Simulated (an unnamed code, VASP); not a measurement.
**Cross-check of CaZnF4 (I4_1/a) between VASP and the unnamed code**

Wanted: the spread between two codes on one cell, functional and k mesh. The cell is taken from a series of runs on this material, whose earlier steps may have relaxed, scaled, displaced or heated it; both programs get it as it stands.

Program: the unnamed code. Level of theory: plane waves, with VASP 6.6.1 beside it; PBEsol. Results are calculated unless marked as measured.

### 1. Set-up

Symmetry: I4_1/a, No. 88, tetragonal system. Conventional cell: a = 5.261 Å, b = 5.261 Å, c = 10.998 Å, α = 90.00°, β = 90.00°, γ = 90.00°. Nearest to Ca lie 8 F at 2.33 to 2.37 Å. Zn has 4 F at 1.93 Å nearest. Nearest to F lie 1 Zn at 1.93 Å and 2 Ca at 2.33 to 2.37 Å. Farther neighbours and most contacts between anions are not listed.

Coordinates:

```
Ca Zn F
1.0
    -2.63028    2.63028    5.49881
     2.63028   -2.63028    5.49881
     2.63028    2.63028   -5.49881
Ca Zn F
2 2 8
Direct
  0.75000 0.25000 0.50000
  0.00000 0.00000 0.00000
  0.25000 0.75000 0.50000
  0.50000 0.50000 0.00000
  0.33978 0.91969 0.93869
  0.66969 0.23100 0.07992
  0.15109 0.58978 0.92008
  0.98100 0.40109 0.06131
  0.76900 0.84891 0.43869
  0.59891 0.66022 0.57992
  0.08031 0.01900 0.42008
  0.41022 0.33031 0.56131
```

### 2. VASP: relaxation of cell and atoms, PBEsol

The relaxed volume is the usual yardstick between codes: in a stiff, nearly cubic crystal its relative difference is about their pressure difference at one cell divided by the bulk modulus.

Lines of VASP's logs that name or quote its potential files are left out.

Contents of INCAR:

```
SYSTEM = CaZnF4
PREC = Accurate
ENCUT = 600
EDIFF = 1E-07
NELM = 120
ISMEAR = 0
SIGMA = 0.01
LREAL = .FALSE.
ALGO = Normal
GGA = PS
NBANDS = 62
LORBIT = 11
LWAVE = .FALSE.
LCHARG = .FALSE.
ISIF = 3
IBRION = 2
NSW = 80
EDIFFG = -0.005
LASPH = .TRUE.
GGA_COMPAT = .FALSE.
NELMIN = 4
EFERMI = MIDGAP
KPAR = 2
```

Contents of POSCAR:

```
CaZnF4
1.0
   -2.6302780000      2.6302780000      5.4988070000
    2.6302780000     -2.6302780000      5.4988070000
    2.6302780000      2.6302780000     -5.4988070000
Ca Zn F
2 2 8
Direct
    0.7500001592      0.2500001137      0.5000000455
    0.0000001592      0.0000001137      0.0000000455
    0.2500001592      0.7500001138      0.5000000455
    0.5000001592      0.5000001138      0.0000000455
    0.3397787614      0.9196943179      0.9386918397
    0.6696943634      0.2310025237      0.0799156475
    0.1510869672      0.5897787159      0.9200844434
    0.9810025692      0.4010869217      0.0613082513
    0.7689977492      0.8489133058      0.4386918397
    0.5989133513      0.6602215116      0.5799156476
    0.0803059551      0.0189977037      0.4200844434
    0.4102215571      0.3303059096      0.5613082513
```

Contents of KPOINTS:

```
Automatic mesh
0
Gamma
8 8 8
0 0 0
```

PAW data sets: Ca_sv, Zn and F (PBE family, release 64).

Command:

```console
$ mpirun -np 2 vasp_std
```

Numbers of over 12 decimals in the logs are rounded to 6 here.

The log of the run:

```text
[banner, memory and clock lines left out]
running    2 mpi-ranks, on    1 nodes
 distrk:  each k-point on    1 cores,    2 groups
 distr:  one band on    1 cores,    1 groups

 POSCAR found type information on POSCAR CaZnF
 POSCAR found :  3 types and      12 ions
|                                                                             |
|               ----> ADVICE to this user running VASP <----                  |
|                                                                             |
|     You enforced a specific xc type in the INCAR file but a different       |
|     [... a line on the potential file left out ...]
|     I HOPE YOU KNOW WHAT YOU ARE DOING!                                     |
|                                                                             |

 LDA part: xc-table for (Slater+PW92), standard interpolation
 POSCAR, INCAR and KPOINTS ok, starting setup
 FFT: planning ... GRIDC
 FFT: planning ... GRID_SOFT
 FFT: planning ... GRID
 WAVECAR not read
 entering main loop
       N       E                     dE             d eps       ncg     rms          rms(c)
DAV:   1     0.146708744773E+04    0.14671E+04   -0.54194E+04  9672   0.212E+03
DAV:   2     0.157452497578E+03   -0.13096E+04   -0.12390E+04 10312   0.577E+02
DAV:   3    -0.529228899400E+02   -0.21038E+03   -0.20674E+03 10378   0.229E+02
DAV:   4    -0.652351079144E+02   -0.12312E+02   -0.12244E+02 12882   0.559E+01
DAV:   5    -0.657039405291E+02   -0.46883E+00   -0.46823E+00 16320   0.860E+00    0.168E+01
DAV:   6    -0.603876307759E+02    0.53163E+01   -0.19304E+01 13372   0.411E+01    0.966E+00
DAV:   7    -0.604231551982E+02   -0.35524E-01   -0.43401E+00 11960   0.111E+01    0.631E+00
DAV:   8    -0.604525887760E+02   -0.29434E-01   -0.14610E+00 13688   0.174E+01    0.182E+00
DAV:   9    -0.603921744181E+02    0.60414E-01   -0.25438E-01 14296   0.127E+01    0.689E-01
DAV:  10    -0.603956111398E+02   -0.34367E-02   -0.20122E-01 15546   0.806E+00    0.566E-01
DAV:  11    -0.603934857266E+02    0.21254E-02   -0.67014E-02 15590   0.448E+00    0.734E-02
DAV:  12    -0.603942486377E+02   -0.76291E-03   -0.78388E-03 10974   0.424E-01    0.725E-02
DAV:  13    -0.603942544638E+02   -0.58261E-05   -0.75069E-04 12434   0.156E-01    0.418E-02
DAV:  14    -0.603943408750E+02   -0.86411E-04   -0.29626E-04 13880   0.304E-01    0.325E-02
DAV:  15    -0.603943265399E+02    0.14335E-04   -0.72683E-05 15142   0.106E-01    0.168E-02
DAV:  16    -0.603943238495E+02    0.26904E-05   -0.30948E-05 10932   0.243E-02    0.256E-03
DAV:  17    -0.603943240337E+02   -0.18423E-06   -0.24267E-06 14840   0.142E-02    0.245E-03
DAV:  18    -0.603943239843E+02    0.49427E-07   -0.53189E-07 10352   0.110E-02
   1 F= -.60394324E+02 E0= -.60394324E+02  d E =-.603943E+02
[...]
2 F= -.60397202E+02 E0= -.60397202E+02  d E =-.287831E-02
[...]
3 F= -.60397510E+02 E0= -.60397510E+02  d E =-.318609E-02
 curvature:  -0.73 expect dE=-0.329E-03 dE for cont linesearch -0.618E-08
 trial: gam= 0.10165 g(F)=  0.270E-04 g(S)=  0.426E-03 ort = 0.612E-05 (trialstep = 0.109E+01)
 search vector abs. value=  0.500E-03
 bond charge predicted
       N       E                     dE             d eps       ncg     rms          rms(c)
DAV:   1    -0.604044626174E+02   -0.69525E-02   -0.15214E-01 12516   0.330E+00    0.636E-01
DAV:   2    -0.603982838689E+02    0.61787E-02   -0.28140E-02 13228   0.134E+00    0.178E-01
DAV:   3    -0.603978172213E+02    0.46665E-03   -0.92954E-04 13296   0.390E-01    0.866E-02
DAV:   4    -0.603976953447E+02    0.12188E-03   -0.54557E-04 17688   0.262E-01    0.308E-02
DAV:   5    -0.603977005517E+02   -0.52070E-05   -0.10168E-04 11274   0.702E-02    0.238E-02
DAV:   6    -0.603977021341E+02   -0.15824E-05   -0.41893E-05 14752   0.684E-02    0.121E-02
DAV:   7    -0.603977034813E+02   -0.13472E-05   -0.81772E-06 11834   0.169E-02    0.374E-03
DAV:   8    -0.603977033869E+02    0.94427E-07   -0.14046E-06 10718   0.152E-02    0.144E-03
DAV:   9    -0.603977033453E+02    0.41588E-07   -0.12555E-07  6756   0.253E-03
   4 F= -.60397703E+02 E0= -.60397703E+02  d E =-.193270E-03
 trial-energy change:   -0.000193  1 .order   -0.000202   -0.000495    0.000090
 step:   0.9081(harm=  0.9223)  dis= 0.00030  next Energy=   -60.397711 (dE=-0.201E-03)
 reached required accuracy - stopping structural energy minimisation
```

From OUTCAR (step 2):

```text
ion  position               nearest neighbor table
   1  0.750  0.250  0.500-   8 2.33   5 2.33  10 2.33  11 2.33  12 2.37   9 2.37   6 2.37   7 2.37

  LATTYP: Found a body centered tetragonal cell.
 ALAT       =     5.2605560000
 C/A-ratio  =     2.0905801592

 Subroutine GETGRP returns: Found  8 space group operations
 (whereof  4 operations were pure point group operations)

The static configuration has the point symmetry S_4 .
 The point group associated with its full space group is C_4h.

 Found     78 irreducible k-points:

   k-points           NKPTS =     78   k-points in BZ     NKDIM =     78   number of bands    NBANDS=     62

   dimension x,y,z NGX =    54 NGY =   54 NGZ =   54
   dimension x,y,z NGXF=   108 NGYF=  108 NGZF=  108

   ENCUT  =  600.0 eV  44.10 Ry    6.64 a.u.  13.26 13.26 13.26*2*pi/ulx,y,z

   NELECT =     100.0000    total number of electrons

 k-points in reciprocal lattice and weights: Automatic mesh
   0.00000000  0.00000000  0.00000000       0.002
   0.12500000  0.00000000  0.00000000       0.016
   0.25000000  0.00000000  0.00000000       0.016
   0.37500000  0.00000000  0.00000000       0.016
   0.50000000  0.00000000  0.00000000       0.008
   0.12500000  0.12500000  0.00000000       0.016
   0.25000000  0.12500000  0.00000000       0.016
  -0.25000000 -0.12500000  0.37500000       0.016
   0.37500000  0.12500000  0.00000000       0.016
[...]
-0.37500000 -0.37500000  0.37500000       0.004
   0.50000000  0.50000000  0.50000000       0.002

 average (electrostatic) potential at core
       1 -46.1005       2 -46.1005       3 -36.2078       4 -36.2078       5 -77.7011
       6 -77.7011       7 -77.7011       8 -77.7011       9 -77.7011      10 -77.7011
      11 -77.7011      12 -77.7011

 E-fermi :   1.1727

 k-point     1 :       0.0000    0.0000    0.0000
  band No.  band energies     occupation
    ...
     46      -1.8625      2.00000
     47      -1.6484      2.00000
     48      -1.6484      2.00000
     49      -1.4421      2.00000
     50      -1.4233      2.00000
     51       3.7688      0.00000
     52       7.3766      0.00000
     53       7.3886      0.00000
     54       7.4964      0.00000
     55       7.6167      0.00000
    ...

 k-point     2 :       0.1250    0.0000    0.0000
  band No.  band energies     occupation
    ...
     46      -1.8860      2.00000
     47      -1.7250      2.00000
     48      -1.6790      2.00000
     49      -1.4404      2.00000
     50      -1.4348      2.00000
     51       3.9515      0.00000
     52       7.2171      0.00000
     53       7.3772      0.00000
     54       7.5007      0.00000
     55       7.6215      0.00000
    ...

 k-point     3 :       0.2500    0.0000    0.0000
  band No.  band energies     occupation
    ...
     46      -1.9047      2.00000
     47      -1.8239      2.00000
     48      -1.7408      2.00000
     49      -1.4731      2.00000
     50      -1.4471      2.00000
     51       4.4288      0.00000
     52       6.8217      0.00000
     53       7.3617      0.00000
     54       7.4749      0.00000
     55       7.7214      0.00000
    ...

  Total        0.0417059      0.0417059      0.0348908      0.0000000      0.0000000      0.0000000
  in kB        0.4408382      0.4408382      0.3688009      0.0000001      0.0000000      0.0000000
  external PRESSURE =       0.4168258 kB  Pullay stress =       0.0000000 kB

  energy-cutoff  :      600.00
  volume of cell :      151.58
      direct lattice vectors                 reciprocal lattice vectors
    -2.627128248  2.627128246  5.490432959    -0.000000000  0.190321885  0.091067499
     2.627128248 -2.627128246  5.490432959     0.190321885  0.000000000  0.091067499
     2.627128246  2.627128248 -5.490432959     0.190321885  0.190321885  0.000000000

 POSITION                                       TOTAL-FORCE (eV/Angst)
 -----------------------------------------------------------------------------------
     -0.00000      2.62713      2.74522         0.000000      0.000000      0.000000
     -0.00000      0.00000      0.00000         0.000000      0.000000      0.000000
      2.62713      0.00000      2.74522         0.000000      0.000000      0.000000
      0.00000      0.00000      5.49043         0.000000      0.000000      0.000000
      3.99619      0.94600      1.75907        -0.000825      0.003980      0.002230
     -0.94600      1.36906      4.50429        -0.003980     -0.000825      0.002230
      3.57313      1.25807     -0.98615         0.003980      0.000825      0.002230
     -1.36906      1.68113      7.24950         0.000825     -0.003980      0.002230
      1.36906      0.94600      6.47658        -0.000825      0.003980     -0.002230
      1.68113      1.36906      3.73137        -0.003980     -0.000825     -0.002230
      0.94600      1.25807     -1.75907         0.003980      0.000825     -0.002230
      1.25807      1.68113      0.98615         0.000825     -0.003980     -0.002230
 -----------------------------------------------------------------------------------
    total drift:                               -0.000793     -0.002140     -0.010508

  FREE ENERGIE OF THE ION-ELECTRON SYSTEM (eV)
  ---------------------------------------------------
  free  energy   TOTEN  =       -60.3977033453 eV

  energy  without entropy=      -60.3977033453  energy(sigma->0) =      -60.39770335

 reached required accuracy - stopping structural energy minimisation

 total charge
# of ion       s       p       d       tot
------------------------------------------
    1        2.022   5.871   0.227   8.119
    2        2.022   5.871   0.227   8.119
    3        0.368   0.404   9.938  10.710
    4        0.368   0.404   9.938  10.710
    5        1.727   4.364   0.000   6.091
    6        1.727   4.364   0.000   6.091
    7        1.727   4.364   0.000   6.091
    8        1.727   4.364   0.000   6.091
    9        1.727   4.364   0.000   6.091
   10        1.727   4.364   0.000   6.091
   11        1.727   4.364   0.000   6.091
   12        1.727   4.364   0.000   6.091
--------------------------------------------------
tot         18.595  47.460  20.330  86.385

[... 3 further parts left out ...]
```

CONTCAR:

```
CaZnF4
   1.00000000000000
    -2.6271282475049276    2.6271282463403787    5.4904329590548935
     2.6271282475049276   -2.6271282463403787    5.4904329590548935
     2.6271282463403787    2.6271282475049276   -5.4904329590548935
  Ca              Zn              F
     2     2     8
Direct
     0.7500001591999990    0.2500001136999970    0.5000000455000020
     0.0000001591999990    0.0000001136999970    0.0000000455000020
     0.2500001591999990    0.7500001137999988    0.5000000455000020
     0.5000001591999990    0.5000001137999988    0.0000000455000020
     0.3402387574705183    0.9207566214724824    0.9406071083136524
     0.6707566669724773    0.2301495586588250    0.0805179550019610
     0.1496316946568680    0.5902387119705234    0.9194821358980412
     0.9801496041588269    0.3996316491568661    0.0593929826863446
     0.7698507142411710    0.8503685783431297    0.4406071083136522
     0.6003686238431317    0.6597615155294795    0.5805179551019628
     0.0792436515275224    0.0198506687411760    0.4194821358980412
     0.4097615610294814    0.3292436060275204    0.5593929826863445
```

The gap is read on the k-mesh alone, so it is an upper bound where the band edges lie off the mesh. The run keeps the 8 symmetry operations of its start, so it cannot find a distortion of lower symmetry.

(Continued in part 2 of 2.)

[Lines on the potential files, build, host, timing and source positions are cut from VASP's logs without a mark.]

[Logs are printed without paths, hosts, clocks, repeated set-up lines and the standing remarks that a program may print on its own settings, such as how far it seeks lower states.]

[Hosts, paths, dates, database ids (printed as entryN), source tags and the programs' standing remarks are cut or masked in the printed files.]

[VASP runs that did not converge can be left out without a line of their own.]
